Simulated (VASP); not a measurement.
# Gap of LiTaO3, level by level

How does the gap of LiTaO3 depend on the functional? The levels: LDA, PBE, TB-mBJ, HSE06, PBE + SOC and TB-mBJ + SOC. The start is a cell from a database of measured crystal structures.

Calculated with VASP 6.6.1; LDA; plane waves and PAW (Li_sv, Ta_pv, O), in the first sound run; inputs show where later runs differ.

Report form: the programs' logs are mostly left out.

## Step 1: Set-up

The structure is trigonal, space group R3c (No. 161). Conventional cell: a = 5.154 Å, b = 5.154 Å, c = 13.783 Å, α = 90.00°, β = 90.00°, γ = 120.00°. Nearest to Li lie 6 O at 2.04 to 2.31 Å. Nearest to Ta lie 6 O at 1.91 to 2.07 Å. O has 2 Ta at 1.91 to 2.07 Å and 2 Li at 2.04 to 2.31 Å nearest. Farther neighbours and most contacts between anions are not listed.

As a file:

```xyz
10
Lattice="2.5770 1.4878 4.5943 -2.5770 1.4878 4.5943 0.0000 -2.9757 4.5943" Properties=species:S:1:pos:R:3 pbc="T T T"
Li    0.0000    0.0000    3.8703
Li    0.0000    0.0000   10.7618
Ta    0.0000    0.0000    0.0124
Ta    0.0000    0.0000    6.9039
O    -0.6299   -1.4430    5.5564
O     1.5647    0.1760    5.5564
O    -0.9348    1.2670    5.5564
O    -1.6422   -0.2208    7.8536
O     0.6299    1.5326    7.8536
O     1.0123   -1.3118    7.8536
```

## Step 2: Bands with LDA, k 3×3×3

Levels along the symmetry lines show where the bands peak and cross; KPOINTS_OPT computes them in the converged potential. LDA, the lowest rung, knows the local density alone.

INCAR

```
SYSTEM = LiTaO3
PREC = Accurate
ENCUT = 650
EDIFF = 1E-06
NELM = 100
ISMEAR = 0
SIGMA = 0.02
LREAL = .FALSE.
ALGO = Normal
GGA = CA
NBANDS = 56
LASPH = .TRUE.
LORBIT = 11
LWAVE = .FALSE.
LCHARG = .FALSE.
KPAR = 2
NCORE = 4
```

POSCAR

```
LiTaO3
1.0
    2.5770000000      1.4878316437      4.5943333333
   -2.5770000000      1.4878316437      4.5943333333
    0.0000000000     -2.9756632874      4.5943333333
Li Ta O
2 2 6
Direct
    0.2808000000      0.2808000000      0.2808000000
    0.7808000000      0.7808000000      0.7808000000
    0.0009000000      0.0009000000      0.0009000000
    0.5009000000      0.5009000000      0.5009000000
    0.1192700000      0.3637000000      0.7264300000
    0.7264300000      0.1192700000      0.3637000000
    0.3637000000      0.7264300000      0.1192700000
    0.2264300000      0.8637000000      0.6192700000
    0.8637000000      0.6192700000      0.2264300000
    0.6192700000      0.2264300000      0.8637000000
```

KPOINTS

```
Automatic mesh
0
Gamma
3 3 3
0 0 0
```

KPOINTS_OPT

```
Line mode
12
Line-mode
Reciprocal
  0.00000000   0.00000000   0.00000000 GAMMA
  0.50000000   0.00000000   0.00000000 L

  0.50000000   0.00000000   0.00000000 L
  0.50000000   0.23658182  -0.23658182 B1

  0.76341818   0.50000000   0.23658182 B
  0.50000000   0.50000000   0.50000000 Z

  0.50000000   0.50000000   0.50000000 Z
  0.00000000   0.00000000   0.00000000 GAMMA

  0.00000000   0.00000000   0.00000000 GAMMA
  0.36829091   0.00000000  -0.36829091 X

  0.63170909   0.36829091   0.00000000 Q
  0.50000000   0.50000000   0.00000000 F

  0.50000000   0.50000000   0.00000000 F
  0.63170909   0.63170909   0.23658182 P1

  0.63170909   0.63170909   0.23658182 P1
  0.50000000   0.50000000   0.50000000 Z

  0.50000000   0.00000000   0.00000000 L
  0.76341818   0.36829091   0.36829091 P
```

PAW data sets: Li_sv, Ta_pv and O (PBE family, release 64).

Started as:

```bash
> mpirun -np 8 vasp_std
```

Elapsed: 34 s, on 8 MPI ranks of Intel Xeon 6975P-C (Granite Rapids), shared host; peak memory 1.6 GiB; 4.4 min of CPU time.

Spin-orbit coupling is off here; with elements this heavy it splits and shifts levels by tenths of an eV or more. The PAW data sets were made with PBE, though LDA sets exist; this is a small mismatch. At this level the cell is under a tension of 4.4 GPa, so at these settings it is away from equilibrium.

Numbers from this step:

```
SCF cycles                        : 14
electrons                         : 64
bands                             : 56
irreducible k-points              : 6
symmetry operations               : 6
free energy (TOTEN)               : -92.0386 eV
Fermi energy                      : 1.649 eV
pressure                          : -4.399 GPa
metallic                          : no
least gap on mesh and path        : 3.741 eV
least direct gap on mesh and path : 3.762 eV
valence top at k                  : 0.1364, 0.1364, 0.1364
conduction bottom at k            : 0, 0, 0
least direct gap at k             : 0, 0, 0
```

The electronic bands at the labelled points (eV, zero at the valence-band top; v1 is the highest filled band, c1 the lowest empty one):

| point | v4 | v3 | v2 | v1 | c1 | c2 | c3 | c4 |
| --- | --- | --- | --- | --- | --- | --- | --- | --- |
| Γ | -0.50 | -0.38 | -0.02 | -0.02 | 3.74 | 3.74 | 4.10 | 5.84 |
| 0.45 of the way | -0.40 | -0.36 | -0.19 | -0.08 | 3.99 | 4.00 | 4.41 | 5.79 |
| L | -0.36 | -0.36 | -0.25 | -0.25 | 4.55 | 4.55 | 5.23 | 5.23 |
| 0.55 of the way | -0.51 | -0.51 | -0.23 | -0.23 | 4.29 | 4.29 | 5.23 | 5.23 |
| B1 | -0.69 | -0.69 | -0.32 | -0.32 | 4.32 | 4.32 | 5.18 | 5.18 |
| jump to B | -0.69 | -0.69 | -0.32 | -0.32 | 4.32 | 4.32 | 5.18 | 5.18 |
| 0.55 of the way | -0.56 | -0.56 | -0.29 | -0.29 | 4.76 | 4.76 | 5.33 | 5.33 |
| Z | -0.31 | -0.31 | -0.31 | -0.31 | 5.13 | 5.13 | 5.43 | 5.43 |
| 0.45 of the way | -0.54 | -0.54 | -0.04 | -0.04 | 4.46 | 4.46 | 4.47 | 5.89 |
| Γ | -0.50 | -0.38 | -0.02 | -0.02 | 3.74 | 3.74 | 4.10 | 5.84 |
| 0.45 of the way | -0.48 | -0.35 | -0.29 | -0.04 | 4.03 | 4.26 | 4.44 | 5.50 |
| X | -0.84 | -0.54 | -0.44 | -0.15 | 3.94 | 4.49 | 5.16 | 5.22 |
| jump to Q | -0.84 | -0.54 | -0.44 | -0.15 | 3.94 | 4.49 | 5.16 | 5.22 |
| 0.45 of the way | -0.84 | -0.66 | -0.42 | -0.20 | 3.82 | 4.47 | 5.13 | 5.18 |
| F | -0.87 | -0.59 | -0.44 | -0.27 | 3.81 | 4.46 | 5.08 | 5.15 |
| 0.45 of the way | -0.84 | -0.72 | -0.48 | -0.23 | 3.91 | 4.47 | 5.14 | 5.14 |
| P1 | -0.83 | -0.79 | -0.51 | -0.17 | 4.23 | 4.51 | 5.11 | 5.30 |
| 0.55 of the way | -0.51 | -0.46 | -0.40 | -0.23 | 4.76 | 4.92 | 5.25 | 5.44 |
| Z | -0.31 | -0.31 | -0.31 | -0.31 | 5.13 | 5.13 | 5.43 | 5.43 |
| jump to L | -0.36 | -0.36 | -0.25 | -0.25 | 4.55 | 4.55 | 5.23 | 5.23 |
| 0.45 of the way | -0.53 | -0.46 | -0.35 | -0.17 | 4.41 | 4.56 | 5.05 | 5.39 |
| P | -0.83 | -0.79 | -0.51 | -0.17 | 4.23 | 4.51 | 5.11 | 5.30 |

Of the projections kept (Li, Ta, O), the largest for each band there; the rest of the weight can lie on other orbitals:

```csv
point,v4,v3,v2,v1,c1,c2,c3,c4
Γ,O 0.91,O 0.91,O 0.99,O 0.99,Ta 0.92,Ta 0.92,Ta 0.85,Ta 0.79
L,O 0.96,O 0.96,O 0.97,O 0.97,Ta 0.84,Ta 0.84,Ta 0.75,Ta 0.75
B1,O 0.90,O 0.90,O 0.94,O 0.94,Ta 0.81,Ta 0.81,Ta 0.77,Ta 0.77
B,O 0.90,O 0.90,O 0.94,O 0.94,Ta 0.81,Ta 0.81,Ta 0.77,Ta 0.77
Z,O 0.96,O 0.96,O 0.96,O 0.96,Ta 0.81,Ta 0.81,Ta 0.76,Ta 0.76
Γ,O 0.91,O 0.91,O 0.99,O 0.99,Ta 0.92,Ta 0.92,Ta 0.85,Ta 0.79
```

Force by atom:

```csv
atom,x (eV/Å),y (eV/Å),z (eV/Å),size
Li1,0.000,0.000,0.059,0.059
Li2,0.000,0.000,0.059,0.059
Ta3,0.000,0.000,-0.259,0.259
Ta4,0.000,0.000,-0.259,0.259
O5,0.002,0.079,0.067,0.103
O6,-0.069,-0.038,0.067,0.103
O7,0.067,-0.041,0.067,0.103
O8,-0.067,-0.041,0.067,0.103
O9,-0.002,0.079,0.067,0.103
O10,0.069,-0.038,0.067,0.103
```

The gap is 3.74 eV, indirect. The direct gap lies only 0.021 eV higher.

## Step 3: Bands with PBE, k 3×3×3

This step: PBE; plane waves and PAW (Li_sv, Ta_pv, O) (VASP 6.6.1).

PBE, the usual starting point, adds the gradient of the density.

Changes to INCAR since step 2:

```diff
@@ -9,3 +9,3 @@
 ALGO = Normal
-GGA = CA
+GGA = PE
 NBANDS = 56
```

POSCAR is that of step 2.

KPOINTS is that of step 2.

KPOINTS_OPT is that of step 2.

Started as:

```bash
> mpirun -np 8 vasp_std
```

Elapsed: 35 s, on 8 MPI ranks; peak memory 1.7 GiB.

At this level the cell is under a pressure of 5.6 GPa, so at these settings it is away from equilibrium.

This step gave:

```yaml
scf_cycles: 15
free_energy_toten: -84.3517 eV
fermi_energy: 1.871 eV
pressure: 5.593 GPa
least_gap_on_mesh_and_path: 3.871 eV
least_direct_gap_on_mesh_and_path: 3.891 eV
```

Electronic bands along the path, in eV, zero at the valence-band top; v1 is the highest filled band, c1 the lowest empty one:

```csv
point,v4,v3,v2,v1,c1,c2,c3,c4
Γ,-0.49,-0.37,-0.02,-0.02,3.87,3.87,4.22,5.91
0.45 of the way,-0.40,-0.35,-0.18,-0.08,4.10,4.13,4.52,5.87
L,-0.35,-0.35,-0.25,-0.25,4.65,4.65,5.33,5.33
0.55 of the way,-0.50,-0.50,-0.23,-0.23,4.40,4.40,5.33,5.33
B1,-0.69,-0.69,-0.31,-0.31,4.43,4.43,5.27,5.27
jump to B,-0.69,-0.69,-0.31,-0.31,4.43,4.43,5.27,5.27
0.55 of the way,-0.55,-0.55,-0.29,-0.29,4.87,4.87,5.42,5.42
Z,-0.30,-0.30,-0.30,-0.30,5.23,5.23,5.52,5.52
0.45 of the way,-0.53,-0.53,-0.04,-0.04,4.57,4.57,4.58,5.98
Γ,-0.49,-0.37,-0.02,-0.02,3.87,3.87,4.22,5.91
0.45 of the way,-0.48,-0.34,-0.28,-0.04,4.14,4.38,4.54,5.59
X,-0.83,-0.52,-0.44,-0.15,4.06,4.60,5.25,5.31
jump to Q,-0.83,-0.52,-0.44,-0.15,4.06,4.60,5.25,5.31
0.45 of the way,-0.83,-0.65,-0.41,-0.20,3.95,4.59,5.22,5.28
F,-0.87,-0.58,-0.44,-0.26,3.93,4.57,5.17,5.25
0.45 of the way,-0.84,-0.71,-0.48,-0.22,4.03,4.58,5.24,5.24
P1,-0.80,-0.78,-0.51,-0.17,4.34,4.62,5.20,5.39
0.55 of the way,-0.51,-0.45,-0.39,-0.23,4.86,5.02,5.34,5.53
Z,-0.30,-0.30,-0.30,-0.30,5.23,5.23,5.52,5.52
jump to L,-0.35,-0.35,-0.25,-0.25,4.65,4.65,5.33,5.33
0.45 of the way,-0.52,-0.45,-0.35,-0.17,4.52,4.67,5.15,5.48
P,-0.80,-0.78,-0.51,-0.17,4.34,4.62,5.20,5.39
```

Of the projections kept (Li, Ta, O), the largest for each band there; the rest of the weight can lie on other orbitals:

```csv
point,v4,v3,v2,v1,c1,c2,c3,c4
Γ,O 0.91,O 0.91,O 0.99,O 0.99,Ta 0.92,Ta 0.92,Ta 0.86,Ta 0.80
L,O 0.97,O 0.97,O 0.97,O 0.97,Ta 0.84,Ta 0.84,Ta 0.76,Ta 0.76
B1,O 0.90,O 0.90,O 0.95,O 0.95,Ta 0.82,Ta 0.82,Ta 0.78,Ta 0.77
B,O 0.90,O 0.90,O 0.95,O 0.95,Ta 0.82,Ta 0.82,Ta 0.77,Ta 0.78
Z,O 0.96,O 0.97,O 0.96,O 0.97,Ta 0.82,Ta 0.82,Ta 0.77,Ta 0.77
Γ,O 0.91,O 0.91,O 0.99,O 0.99,Ta 0.92,Ta 0.92,Ta 0.86,Ta 0.80
```

Force by atom:

```csv
atom,x (eV/Å),y (eV/Å),z (eV/Å),size
Li1,0.000,0.000,0.049,0.049
Li2,0.000,0.000,0.049,0.049
Ta3,0.000,0.000,-0.239,0.239
Ta4,0.000,0.000,-0.239,0.239
O5,-0.236,0.146,0.063,0.284
O6,-0.008,-0.277,0.063,0.284
O7,0.244,0.131,0.063,0.284
O8,-0.244,0.131,0.063,0.284
O9,0.236,0.146,0.063,0.284
O10,0.008,-0.277,0.063,0.284
```

The gap is 3.87 eV, indirect. The direct gap lies only 0.020 eV higher. Against LDA that is +0.13 eV; the cost is about the same.

## Step 4: Bands with TB-mBJ, k 3×3×3

This step: TB-mBJ; plane waves and PAW (Li_sv, Ta_pv, O) (VASP 6.6.1).

TB-mBJ is a local potential fitted to gaps: it costs far less than a hybrid but gives no energy.

Changes to INCAR since step 3:

```diff
@@ -4,3 +4,3 @@
 EDIFF = 1E-06
-NELM = 100
+NELM = 150
 ISMEAR = 0
@@ -9,5 +9,5 @@
 ALGO = Normal
-GGA = PE
+METAGGA = MBJ
+LASPH = .TRUE.
 NBANDS = 56
-LASPH = .TRUE.
 LORBIT = 11
```

POSCAR is that of step 3.

KPOINTS is that of step 3.

KPOINTS_OPT is that of step 3.

Started as:

```bash
> mpirun -np 8 vasp_std
```

Run time: 59 s. Hardware: 8 MPI ranks; peak memory 1.8 GiB; 7.7 min of CPU time.

This functional is a potential without an energy, so its energies, forces and stress mean nothing and are not read. The PAW data sets were made with PBE, which is usual practice but a small mismatch for other functionals.

The electronic bands at the labelled points (eV, zero at the valence-band top; v1 is the highest filled band, c1 the lowest empty one):

| point | v4 | v3 | v2 | v1 | c1 | c2 | c3 | c4 |
| --- | --- | --- | --- | --- | --- | --- | --- | --- |
| Γ | -0.47 | -0.36 | -0.02 | -0.02 | 5.16 | 5.16 | 5.47 | 6.89 |
| 0.45 of the way | -0.38 | -0.31 | -0.11 | -0.05 | 5.34 | 5.40 | 5.72 | 6.96 |
| L | -0.29 | -0.29 | -0.19 | -0.19 | 5.86 | 5.86 | 6.49 | 6.49 |
| 0.55 of the way | -0.43 | -0.43 | -0.17 | -0.17 | 5.62 | 5.62 | 6.50 | 6.50 |
| B1 | -0.65 | -0.65 | -0.24 | -0.24 | 5.63 | 5.63 | 6.42 | 6.42 |
| jump to B | -0.65 | -0.65 | -0.24 | -0.24 | 5.63 | 5.63 | 6.42 | 6.42 |
| 0.55 of the way | -0.47 | -0.47 | -0.22 | -0.22 | 6.05 | 6.05 | 6.54 | 6.54 |
| Z | -0.25 | -0.25 | -0.25 | -0.25 | 6.47 | 6.47 | 6.63 | 6.63 |
| 0.45 of the way | -0.46 | -0.46 | -0.03 | -0.03 | 5.74 | 5.74 | 5.83 | 7.08 |
| Γ | -0.47 | -0.36 | -0.02 | -0.02 | 5.16 | 5.16 | 5.47 | 6.89 |
| 0.45 of the way | -0.42 | -0.27 | -0.21 | -0.01 | 5.37 | 5.64 | 5.74 | 6.70 |
| X | -0.73 | -0.44 | -0.40 | -0.10 | 5.31 | 5.81 | 6.40 | 6.45 |
| jump to Q | -0.73 | -0.44 | -0.40 | -0.10 | 5.31 | 5.81 | 6.40 | 6.45 |
| 0.45 of the way | -0.75 | -0.57 | -0.42 | -0.13 | 5.21 | 5.80 | 6.33 | 6.41 |
| F | -0.86 | -0.53 | -0.46 | -0.17 | 5.20 | 5.78 | 6.25 | 6.38 |
| 0.45 of the way | -0.81 | -0.63 | -0.49 | -0.14 | 5.29 | 5.78 | 6.33 | 6.38 |
| P1 | -0.72 | -0.64 | -0.48 | -0.11 | 5.56 | 5.80 | 6.35 | 6.51 |
| 0.55 of the way | -0.43 | -0.40 | -0.30 | -0.17 | 6.05 | 6.19 | 6.47 | 6.63 |
| Z | -0.25 | -0.25 | -0.25 | -0.25 | 6.47 | 6.47 | 6.63 | 6.63 |
| jump to L | -0.29 | -0.29 | -0.19 | -0.19 | 5.86 | 5.86 | 6.49 | 6.49 |
| 0.45 of the way | -0.44 | -0.34 | -0.31 | -0.12 | 5.72 | 5.88 | 6.32 | 6.63 |
| P | -0.72 | -0.64 | -0.48 | -0.11 | 5.56 | 5.80 | 6.35 | 6.51 |

Of the projections kept (Li, Ta, O), the largest for each band there; the rest of the weight can lie on other orbitals:

```
point      v4      v3      v2      v1       c1       c2       c3       c4
    Γ  O 0.93  O 0.94  O 0.99  O 0.99  Ta 0.95  Ta 0.95  Ta 0.91  Ta 0.84
    L  O 0.97  O 0.97  O 0.98  O 0.98  Ta 0.87  Ta 0.87  Ta 0.81  Ta 0.81
   B1  O 0.92  O 0.92  O 0.96  O 0.95  Ta 0.87  Ta 0.87  Ta 0.83  Ta 0.83
    B  O 0.92  O 0.92  O 0.95  O 0.96  Ta 0.87  Ta 0.87  Ta 0.83  Ta 0.83
    Z  O 0.97  O 0.97  O 0.97  O 0.97  Ta 0.85  Ta 0.85  Ta 0.82  Ta 0.82
    Γ  O 0.93  O 0.94  O 0.99  O 0.99  Ta 0.95  Ta 0.95  Ta 0.91  Ta 0.84
```

The gap is 5.16 eV, indirect. The direct gap lies only 0.016 eV higher. Against LDA that is +1.42 eV; this run took 1.7 times the core time.

## Step 5: Starting orbitals for the hybrid

This step: PBE; plane waves and PAW (Li_sv, Ta_pv, O) (VASP 6.6.1).

A hybrid converges badly from random orbitals, so a cheap semilocal run writes a WAVECAR on the same mesh first.

INCAR

```
SYSTEM = LiTaO3
PREC = Accurate
ENCUT = 650
EDIFF = 1E-05
NELM = 100
ISMEAR = 0
SIGMA = 0.02
LREAL = .FALSE.
ALGO = Normal
GGA = PE
NBANDS = 42
LASPH = .TRUE.
LORBIT = 11
LWAVE = .TRUE.
LCHARG = .FALSE.
KPAR = 2
NCORE = 4
```

POSCAR is that of step 4.

KPOINTS is that of step 4.

Started as:

```bash
> mpirun -np 8 vasp_std
```

It took 4 s on 8 MPI ranks; peak memory 1.5 GiB; 29 s of CPU time.

The gap is read on the k-mesh alone, so it is an upper bound where the band edges lie off the mesh.

A gap read on the k-mesh alone can miss the band edges.

Numbers from this step:

```
SCF cycles                     : 13
bands                          : 42
Fermi energy                   : 1.972 eV
pressure                       : 5.616 GPa
valence top at k               : 0, 0, 0
gap on the k-mesh              : 3.891 eV
least direct gap on the k-mesh : 3.891 eV
```

Force by atom:

(Unchanged from step 3.)

## Step 6: Bands with HSE06, k 3×3×3

This step: HSE06; plane waves and PAW (Li_sv, Ta_pv, O) (VASP 6.6.1).

HSE06 mixes in a quarter of exact exchange at short range, at far higher cost; in semiconductors this cures much of the gap error, while metals seldom gain.

INCAR

```
SYSTEM = LiTaO3
PREC = Accurate
ENCUT = 650
EDIFF = 1E-06
NELM = 100
ISMEAR = 0
SIGMA = 0.02
LREAL = .FALSE.
ALGO = Normal
LHFCALC = .TRUE.
AEXX = 0.25
GGA = PE
HFSCREEN = 0.2
LASPH = .TRUE.
NBANDS = 42
PRECFOCK = Fast
LORBIT = 11
LWAVE = .FALSE.
LCHARG = .FALSE.
KPAR = 2
```

POSCAR is that of step 5.

KPOINTS is that of step 5.

Changes to KPOINTS_OPT since step 4:

```diff
@@ -1,3 +1,3 @@
 Line mode
-12
+6
 Line-mode
```

The WAVECAR or CHGCAR of an earlier step is read.

Started as:

```bash
> mpirun -np 8 vasp_std
```

Run time: 3.5 min. Hardware: 8 MPI ranks.

The run ended with an error.

VASP's message: “internal error in CHECK_GEN_LAYOUT: G-vectors changed at ik:7 old: 3968 new: 3963”. No number of this run is used.

## Step 7: Bands with HSE06, k 3×3×3 (run 2)

INCAR is that of step 6.

POSCAR is that of step 6.

KPOINTS is that of step 6.

Started as:

```bash
> mpirun -np 8 vasp_std
```

Elapsed: 81 s, on 8 MPI ranks; peak memory 2.7 GiB; 11 min of CPU time.

The k-mesh is coarse for exact exchange; levels may shift by about 0.1 eV on a finer one. This run has no path, so its gap is read on the mesh alone, an upper bound where the band edges lie off the mesh.

The gap is 5.38 eV, direct. Against LDA that is +1.64 eV; this run took 2.4 times the core time, on fewer points of the path.

## Step 8: Bands with PBE + SOC

This step: PBE, spin-orbit coupling; plane waves and PAW (Li_sv, Ta_pv, O) (VASP 6.6.1).

Spin-orbit coupling needs spinors and the noncollinear program, where each band holds one electron.

INCAR

```
SYSTEM = LiTaO3
PREC = Accurate
ENCUT = 650
EDIFF = 1E-06
NELM = 100
ISMEAR = 0
SIGMA = 0.02
LREAL = .FALSE.
ALGO = Normal
GGA = PE
LNONCOLLINEAR = .TRUE.
MAGMOM = 0 0 0 0 0 0 0 0 0 0 0 0 0 0 0 0 0 0 0 0 0 0 0 0 0 0 0 0 0 0
NBANDS = 84
GGA_COMPAT = .FALSE.
LASPH = .TRUE.
LSORBIT = .TRUE.
LMAXMIX = 4
LORBIT = 11
LWAVE = .FALSE.
LCHARG = .FALSE.
KPAR = 8
```

POSCAR is that of step 7.

KPOINTS

```
Automatic mesh
0
Gamma
4 4 4
0 0 0
```

Changes to KPOINTS_OPT since step 6:

```diff
@@ -1,3 +1,3 @@
 Line mode
-6
+12
 Line-mode
```

Started as:

```bash
> mpirun -np 8 vasp_ncl
```

Run time: 5 min. Hardware: 8 MPI ranks; peak memory 8 GiB; 40 min of CPU time.

At this level the cell is under a pressure of 5.8 GPa, so at these settings it is away from equilibrium.

The electronic bands at the labelled points (eV, zero at the valence-band top; v1 is the highest filled band, c1 the lowest empty one):

| point | v4 | v3 | v2 | v1 | c1 | c2 | c3 | c4 |
| --- | --- | --- | --- | --- | --- | --- | --- | --- |
| Γ | -0.06 | -0.06 | -0.02 | -0.02 | 3.72 | 3.72 | 3.83 | 3.83 |
| 0.45 of the way | -0.21 | -0.20 | -0.11 | -0.09 | 3.88 | 3.96 | 4.12 | 4.22 |
| L | -0.27 | -0.27 | -0.25 | -0.25 | 4.52 | 4.52 | 4.61 | 4.61 |
| 0.55 of the way | -0.26 | -0.26 | -0.22 | -0.22 | 4.22 | 4.22 | 4.44 | 4.44 |
| B1 | -0.35 | -0.35 | -0.31 | -0.31 | 4.25 | 4.25 | 4.46 | 4.46 |
| jump to B | -0.35 | -0.35 | -0.31 | -0.31 | 4.25 | 4.25 | 4.46 | 4.46 |
| 0.55 of the way | -0.32 | -0.32 | -0.30 | -0.30 | 4.69 | 4.69 | 4.87 | 4.87 |
| Z | -0.30 | -0.30 | -0.30 | -0.30 | 5.11 | 5.11 | 5.11 | 5.11 |
| 0.45 of the way | -0.08 | -0.08 | -0.04 | -0.04 | 4.35 | 4.41 | 4.41 | 4.49 |
| Γ | -0.06 | -0.06 | -0.02 | -0.02 | 3.72 | 3.72 | 3.83 | 3.83 |
| 0.45 of the way | -0.30 | -0.30 | -0.06 | -0.05 | 3.96 | 4.12 | 4.27 | 4.35 |
| X | -0.47 | -0.43 | -0.17 | -0.16 | 3.89 | 4.07 | 4.50 | 4.60 |
| jump to Q | -0.47 | -0.43 | -0.17 | -0.16 | 3.89 | 4.07 | 4.50 | 4.60 |
| 0.45 of the way | -0.47 | -0.40 | -0.22 | -0.20 | 3.79 | 3.94 | 4.50 | 4.57 |
| F | -0.45 | -0.45 | -0.28 | -0.28 | 3.85 | 3.85 | 4.53 | 4.53 |
| 0.45 of the way | -0.50 | -0.49 | -0.24 | -0.24 | 3.94 | 3.95 | 4.52 | 4.55 |
| P1 | -0.53 | -0.51 | -0.18 | -0.18 | 4.23 | 4.24 | 4.57 | 4.59 |
| 0.55 of the way | -0.41 | -0.40 | -0.24 | -0.24 | 4.73 | 4.74 | 4.94 | 4.99 |
| Z | -0.30 | -0.30 | -0.30 | -0.30 | 5.11 | 5.11 | 5.11 | 5.11 |
| jump to L | -0.27 | -0.27 | -0.25 | -0.25 | 4.52 | 4.52 | 4.61 | 4.61 |
| 0.45 of the way | -0.38 | -0.34 | -0.19 | -0.18 | 4.36 | 4.46 | 4.61 | 4.61 |
| P | -0.53 | -0.51 | -0.18 | -0.18 | 4.23 | 4.24 | 4.57 | 4.59 |

Of the projections kept (Li, Ta, O), the largest for each band there; the rest of the weight can lie on other orbitals:

```csv
point,v4,v3,v2,v1,c1,c2,c3,c4
Γ,O 0.99,O 0.99,O 0.99,O 0.99,Ta 0.91,Ta 0.91,Ta 0.91,Ta 0.91
L,O 0.97,O 0.97,O 0.97,O 0.97,Ta 0.85,Ta 0.85,Ta 0.83,Ta 0.83
B1,O 0.95,O 0.95,O 0.94,O 0.94,Ta 0.82,Ta 0.82,Ta 0.82,Ta 0.82
B,O 0.95,O 0.95,O 0.94,O 0.94,Ta 0.82,Ta 0.82,Ta 0.82,Ta 0.82
Z,O 0.97,O 0.97,O 0.97,O 0.97,Ta 0.81,Ta 0.81,Ta 0.81,Ta 0.81
Γ,O 0.99,O 0.99,O 0.99,O 0.99,Ta 0.91,Ta 0.91,Ta 0.91,Ta 0.91
```

The gap is 3.72 eV, indirect. The direct gap lies only 0.024 eV higher. Against PBE that is -0.15 eV, on another mesh; this run took 8.6 times the core time.

[end of part 1 of 2]

[Lines on the potential files, build, host, timing and source positions are cut from VASP's logs without a mark.]

[Logs are printed without paths, hosts, clocks, repeated set-up lines and the standing remarks that a program may print on its own settings, such as how far it seeks lower states.]

[Hosts, paths, dates, database ids (printed as entryN), source tags and the programs' standing remarks are cut or masked in the printed files.]

[A measured line is paired with the nearest computed mode of its activity, which favours agreement.]

[In band tables of VASP the shares of atoms and orbitals are scaled to a sum of 1 inside the atoms' spheres.]
